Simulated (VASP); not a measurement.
# Pt11Rh21 (P1) in VASP: single point with PBEsol

Aim: the single point of Pt11Rh21 with PBEsol.

Program: VASP 6.6.1. These are calculated values, not measurements. Logs are shortened: lines on timing, memory, paths and dates and some standing lists are left out, and cuts for length are marked.

**1. The cell of the first run**

The typed cell holds 32 atoms: a = 7.654 Å, b = 7.659 Å, c = 7.655 Å, α = 90.02°, β = 90.02°, γ = 90.03°.

**2. Single point, PBEsol**

Contents of INCAR:

```
SYSTEM = Pt11Rh21
PREC = Accurate
ENCUT = 520
EDIFF = 1E-6
ISMEAR = 1
SIGMA = 0.15
LREAL = Auto
LASPH = .TRUE.
NELM = 100
ALGO = Normal
ISIF = 2
LWAVE = .FALSE.
LCHARG = .TRUE.
GGA = PS
LVHAR = .TRUE.
NBANDS = 234
KPAR = 4
```

Contents of KPOINTS:

```
Automatic mesh
0
G
  3 3 3
  0 0 0
```

Contents of POSCAR:

```
Pt11Rh21
1.0
    7.6536850000     -0.0019950000     -0.0013000000
   -0.0019950000      7.6591000000     -0.0011910000
   -0.0013000000     -0.0011910000      7.6545300000
Rh Pt
21 11
Direct
    0.0019500000      0.2551100000      0.2507000000
    0.2519300000      0.9993200000      0.2495100000
    0.2503000000      0.2536000000     -0.0004300000
    0.0007400000      0.2567100000      0.7502500000
    1.0038900000      0.4982200000     -0.0016800000
    0.2489300000      0.4991300000      0.2492200000
    0.2519400000      0.7450600000      0.9981500000
    0.9993100000      0.4994100000      0.5028000000
    1.0020000000      0.7424000000      0.7490300000
    0.2503700000      0.5007100000      0.7515700000
    0.2516400000      0.7447400000      0.5027600000
    0.4958600000      0.9993800000     -0.0009100000
    0.4992200000     -0.0022200000      0.5022500000
    0.4994900000      0.2536300000      0.7502300000
    0.7499500000      0.2550400000      0.5026400000
    0.4966400000      0.4994900000      0.9969200000
    0.7512900000      0.4982600000      0.2539000000
    0.5008400000      0.5006300000      0.5040700000
    0.4981100000      0.7447000000      0.7487600000
    0.7499100000      0.4994300000      0.7470300000
    0.7485000000      0.7436400000      0.5041000000
    0.0038800000      0.0005600000      1.0000300000
    1.0008600000     -0.0006700000      0.5013400000
    0.2530200000      0.9980400000      0.7513500000
    0.2502000000      0.2533600000      0.5012100000
    0.0031400000      0.7444400000      0.2520500000
    0.4984800000      0.2521100000      0.2507100000
    0.7486500000      1.0005500000      0.2533000000
    0.7500000000      0.2549400000     -0.0013000000
    0.7473200000      0.9993900000      0.7482700000
    0.4972800000      0.7465100000      0.2519600000
    0.7489100000      0.7443900000      0.9977900000
```

Potentials or basis: VASP PAW PBE potentials, release 64 (Rh_pv, Pt).

Run with:

```
> cat potpaw_PBE.64/Rh_pv/POTCAR potpaw_PBE.64/Pt/POTCAR > POTCAR
> mpirun -np 4 vasp_std > vasp.out
```

OUTCAR:

```text
SYSTEM = Pt11Rh21
   PREC = Accurate
   ENCUT = 520
   EDIFF = 1E-6
   ISMEAR = 1
   LREAL = Auto
   LASPH = .TRUE.
   NELM = 100
   ISIF = 2
   GGA = PS

 ion  position               nearest neighbor table
   1  0.002  0.255  0.251-   6 2.66  17 2.67   5 2.68   8 2.69  25 2.70   3 2.70  29 2.73  15 2.73
                            22 2.74   2 2.74  23 2.74  28 2.75
   2  0.252  0.999  0.250-  12 2.68  22 2.69  31 2.70  27 2.70  13 2.71  23 2.72  26 2.73   3 2.73
                             7 2.74  25 2.74   1 2.74  11 2.75
   3  0.250  0.254  1.000-   5 2.66  16 2.66   6 2.68  10 2.68  14 2.70   4 2.70  27 2.70  22 2.70
                             1 2.70  12 2.71  24 2.73   2 2.73
   4  0.001  0.257  0.750-   5 2.65   8 2.65  10 2.67  20 2.67  15 2.70  25 2.70   3 2.70  29 2.70
                            22 2.74  23 2.74  30 2.76  24 2.77
   5  0.004  0.498  0.998-   4 2.65   3 2.66  10 2.67   9 2.67   7 2.68   1 2.68   6 2.68  29 2.69
                            26 2.71  32 2.71  20 2.73  17 2.75
   6  0.249  0.499  0.249-   1 2.66  26 2.66   3 2.68  31 2.68   5 2.68  27 2.69   7 2.69  25 2.70
                            11 2.70  16 2.71   8 2.72  18 2.74
   7  0.252  0.745  0.998-  16 2.65  10 2.66   5 2.68  19 2.68   6 2.69  12 2.70   9 2.70  31 2.70
                            24 2.71  26 2.72  22 2.73   2 2.74
   8  0.999  0.499  0.503-   9 2.65   4 2.65  20 2.67  15 2.67  21 2.68  26 2.68   1 2.69  17 2.69
                            25 2.69  11 2.69  10 2.70   6 2.72
   9  0.002  0.742  0.749-   8 2.65  10 2.65   5 2.67  20 2.68  11 2.68  21 2.70   7 2.70  32 2.72
[... 33 lines left out ...]
  26  0.003  0.744  0.252-   6 2.66   8 2.68  17 2.70  11 2.70   5 2.71   7 2.72   2 2.73  23 2.73
                            21 2.74  32 2.75  22 2.75  28 2.77
  27  0.498  0.252  0.251-   6 2.69  25 2.70  17 2.70   3 2.70   2 2.70  16 2.71  18 2.72  28 2.72
                            15 2.72  29 2.73  12 2.73  13 2.74
  28  0.749  0.001  0.253-  13 2.70  23 2.71  27 2.72  15 2.73  31 2.74  12 2.74   1 2.75  21 2.75
                            22 2.75  29 2.76  26 2.77  32 2.77
  29  0.750  0.255  0.999-  20 2.69   5 2.69  16 2.70  17 2.70  14 2.70   4 2.70  27 2.73   1 2.73
                            30 2.74  22 2.75  28 2.76  12 2.76
  30  0.747  0.999  0.748-  13 2.67  21 2.71  23 2.71  15 2.72  12 2.72  14 2.72  19 2.73  32 2.73
                            29 2.74  22 2.75   4 2.76   9 2.77
  31  0.497  0.747  0.252-   6 2.68  11 2.69  18 2.70   2 2.70   7 2.70  13 2.72  16 2.72  17 2.72
                            21 2.72  28 2.74  32 2.74  12 2.74
  32  0.749  0.744  0.998-  20 2.68  16 2.69  19 2.70   5 2.71   9 2.72  17 2.72  30 2.73  31 2.74
                            12 2.75  26 2.75  22 2.77  28 2.77

  LATTYP: Found a triclinic cell.
 ALAT       =     7.6536853704
 B/A-ratio  =     1.4150824892
 C/A-ratio  =     1.0001103825
 COS(alpha) =     0.0000200519
 COS(beta)  =     0.0003396463
 COS(gamma) =     0.7070410969

  Lattice vectors:

 A1 = (   7.6536850000,  -0.0019950000,  -0.0013000000)
 A2 = (   7.6556800000,  -7.6610950000,  -0.0001090000)
 A3 = (   0.0013000000,   0.0011910000,  -7.6545300000)

Analysis of symmetry for initial positions (statically):
=====================================================================
[... 193 lines left out ...]
     AMIX_MAG =   1.60;   BMIX_MAG =  1.00
  volume/ion in A,a.u.               =      14.02        94.63
  Fermi-wavevector in a.u.,A,eV,Ry     =   1.607739  3.038186 35.168674  2.584825
  Thomas-Fermi vector in A             =   2.703720
   LORBIT       =      0    0 simple, 1 ext, 2 COOP (PROOUT), +10 PAW based schemes
   GGA     = PS    functional components
   LHFCALC =     F    Hartree Fock is set to
   AEXX    =    0.0000 exact exchange contribution
   IVDW    =     0    specifies the selected vdW correction
   LEPSILON=     F    determine dielectric tensor
   LRPA    =     F    only Hartree local field effects (RPA)
 non-spin polarized calculation
 Methfessel and Paxton  Order N= 1 SIGMA  =   0.15
  energy-cutoff  :      520.00
  volume of cell :      448.71
 maximum number of plane-waves:     12097
 NGX is ok and might be reduce to    60
   NGX = 29   NGY = 29   NGZ = 29

 number of electron     425.0000043 magnetization

 Free energy of the ion-electron system (eV)
  ---------------------------------------------------
  ext. energy  EPLUGINS =         0.00000000
  ---------------------------------------------------
  free energy    TOTEN  =      -248.29820944 eV

  energy without entropy =     -248.29695232  energy(sigma->0) =     -248.29779040

 E-fermi :  11.8360     XC(G=0): -14.0840

 val. band max:       11.8345320391   @ k =   0.3333  -0.0000   0.3333
 cond. band min:      11.8409623461   @ k =   0.0000   0.3333   0.0000
 fundamental gap:      0.0064303070
 Fermi energy:        11.8359511595

 k-point     1 :       0.0000    0.0000    0.0000
  band No.  band energies     occupation
      1     -35.1946      2.00000
      2     -35.1860      2.00000
      3     -35.1629      2.00000
      4     -35.1468      2.00000
      5     -35.1427      2.00000
      6     -35.1301      2.00000
[... 3167 lines left out ...]
    223      12.2108     -0.00233
    224      12.2278     -0.00138
 [bands above 224 left out]

------------------------ aborting loop because EDIFF is reached ----------------------------------------

  FORCE on cell =-STRESS in cart. coord.  units (eV):
  Direction    XX          YY          ZZ          XY          YZ          ZX
  --------------------------------------------------------------------------------------
  -------------------------------------------------------------------------------------
  Total       -0.6285062     -0.6027015     -0.6174223      0.0012606     -0.0039978     -0.0010198
  in kB       -2.2441576     -2.1520187     -2.2045810      0.0045013     -0.0142747     -0.0036413
  external PRESSURE =      -2.2002525 kB  Pullay stress =       0.0000000 kB

 VOLUME and BASIS-vectors are now :
 -----------------------------------------------------------------------------
  energy-cutoff  :      520.00
  volume of cell :      448.71
      direct lattice vectors                 reciprocal lattice vectors
     7.653685000 -0.001995000 -0.001300000     0.130656030  0.000034036  0.000022195
    -0.001995000  7.659100000 -0.001191000     0.000034036  0.130563655  0.000020321
    -0.001300000 -0.001191000  7.654530000     0.000022195  0.000020321  0.130641601

 POSITION                                       TOTAL-FORCE (eV/Angst)
 -----------------------------------------------------------------------------------
      0.01409      1.95361      1.91868        -0.001484     -0.003043     -0.001357
      1.92587      7.65309      1.90836        -0.000165      0.001096      0.001514
      1.91391      1.94066      7.65061        -0.000027     -0.001832      0.001584
      0.00418      1.96527      5.74250        -0.001079     -0.002614      0.000884
      0.02748      3.81472      7.64107        -0.002752      0.001188      0.002422
      1.90391      3.82209      1.90674         0.001447      0.001819      0.002261
[... 24 lines left out ...]
      3.80421      5.71630      1.92710         0.005633      0.005136     -0.004190
      5.72914      5.69868      7.63575         0.002570      0.004429      0.000324
 -----------------------------------------------------------------------------------
    total drift:                               -0.005174      0.007694     -0.009134

  FREE ENERGIE OF THE ION-ELECTRON SYSTEM (eV)
  ---------------------------------------------------
  free  energy   TOTEN  =      -248.2982094360 eV

  energy  without entropy=     -248.2969523211  energy(sigma->0) =     -248.29779040
```

OSZICAR:

```text
N       E                     dE             d eps       ncg     rms          rms(c)
DAV:   1     0.557708464542E+04    0.55771E+04   -0.24912E+05  6816   0.202E+03
DAV:   2     0.713758935515E+02   -0.55057E+04   -0.54025E+04  6754   0.624E+02
DAV:   3    -0.242696183826E+03   -0.31407E+03   -0.29067E+03  8600   0.134E+02
DAV:   4    -0.267282919990E+03   -0.24587E+02   -0.23250E+02  8536   0.278E+01
[... 17 lines left out ...]
DAV:  22    -0.248298217528E+03    0.32381E-04   -0.11234E-04  8414   0.572E-02    0.322E-02
DAV:  23    -0.248298212200E+03    0.53285E-05   -0.35505E-05  8474   0.311E-02    0.205E-02
DAV:  24    -0.248298211101E+03    0.10987E-05   -0.10545E-05  7192   0.170E-02    0.130E-02
DAV:  25    -0.248298209726E+03    0.13756E-05   -0.51744E-06  5354   0.129E-02    0.637E-03
DAV:  26    -0.248298209436E+03    0.28960E-06   -0.15446E-06  3546   0.677E-03
   1 F= -.24829821E+03 E0= -.24829779E+03  d E =-.125711E-02
```

stdout:

```text
POSCAR found type information on POSCAR RhPt
 POSCAR found :  2 types and      32 ions
 scaLAPACK will be used
 -----------------------------------------------------------------------------
|                                                                             |
|                                                                             |
|     You enforced a specific xc type in the INCAR file but a different       |
|     I HOPE YOU KNOW WHAT YOU ARE DOING!                                     |
|                                                                             |
 -----------------------------------------------------------------------------

 LDA part: xc-table for (Slater+PW92), standard interpolation
 POSCAR, INCAR and KPOINTS ok, starting setup
 FFT: planning ... GRIDC
 FFT: planning ... GRID_SOFT
 FFT: planning ... GRID
 WAVECAR not read
 entering main loop
```

It took 40 min on 4 MPI ranks of Intel Xeon Platinum 8375C at 2.90GHz (Ice Lake), shared host; peak memory 1.1 GiB.

What came out:

* Free energy: -248.2982 eV
* Pressure: -0.2 GPa
* Largest force: 0.009 eV/Å
* Band gap on the k mesh: zero (an odd number of electrons rules out a gap without spin polarisation)

Forces on the atoms (eV/Å):
```
Rh  -0.001 -0.003 -0.001
Rh   0.000  0.001  0.002
Rh   0.000 -0.002  0.002
Rh  -0.001 -0.003  0.001
Rh  -0.003  0.001  0.002
Rh   0.001  0.002  0.002
Rh  -0.001  0.001  0.002
Rh   0.002  0.000  0.001
Rh  -0.002  0.002  0.001
Rh  -0.001 -0.003 -0.001
Rh  -0.001  0.001 -0.002
Rh   0.001  0.000  0.002
Rh   0.002  0.000 -0.001
Rh   0.001 -0.002  0.000
Rh   0.000 -0.002 -0.002
Rh   0.003  0.001  0.003
Rh  -0.001  0.002 -0.001
Rh  -0.001 -0.002 -0.001
Rh   0.002  0.001  0.002
Rh   0.001  0.000  0.001
Rh   0.001  0.002 -0.004
Pt  -0.006  0.000  0.001
Pt  -0.001 -0.002 -0.003
Pt  -0.006  0.003 -0.002
Pt   0.001 -0.007  0.002
Pt   0.001  0.007 -0.003
Pt   0.001 -0.004  0.000
Pt   0.000  0.000 -0.002
Pt   0.000 -0.006  0.000
Pt   0.001  0.000  0.002
Pt   0.006  0.005 -0.004
Pt   0.003  0.004  0.000
```

Levels at points of the mesh, in eV from the Fermi level:
```
           k point  band 210  band 211  band 212  band 213  band 214  band 215  band 216  band 217  band 218  band 219
(0.00, 0.00, 0.00)      0.12      0.14      0.29      0.32      0.32      0.35      0.36      0.37      0.37      0.38
```

Caveat: the PAW data sets were made with another functional, which shifts forces and pressure a little; spin-orbit coupling is left out, which moves the levels of the heavy elements.
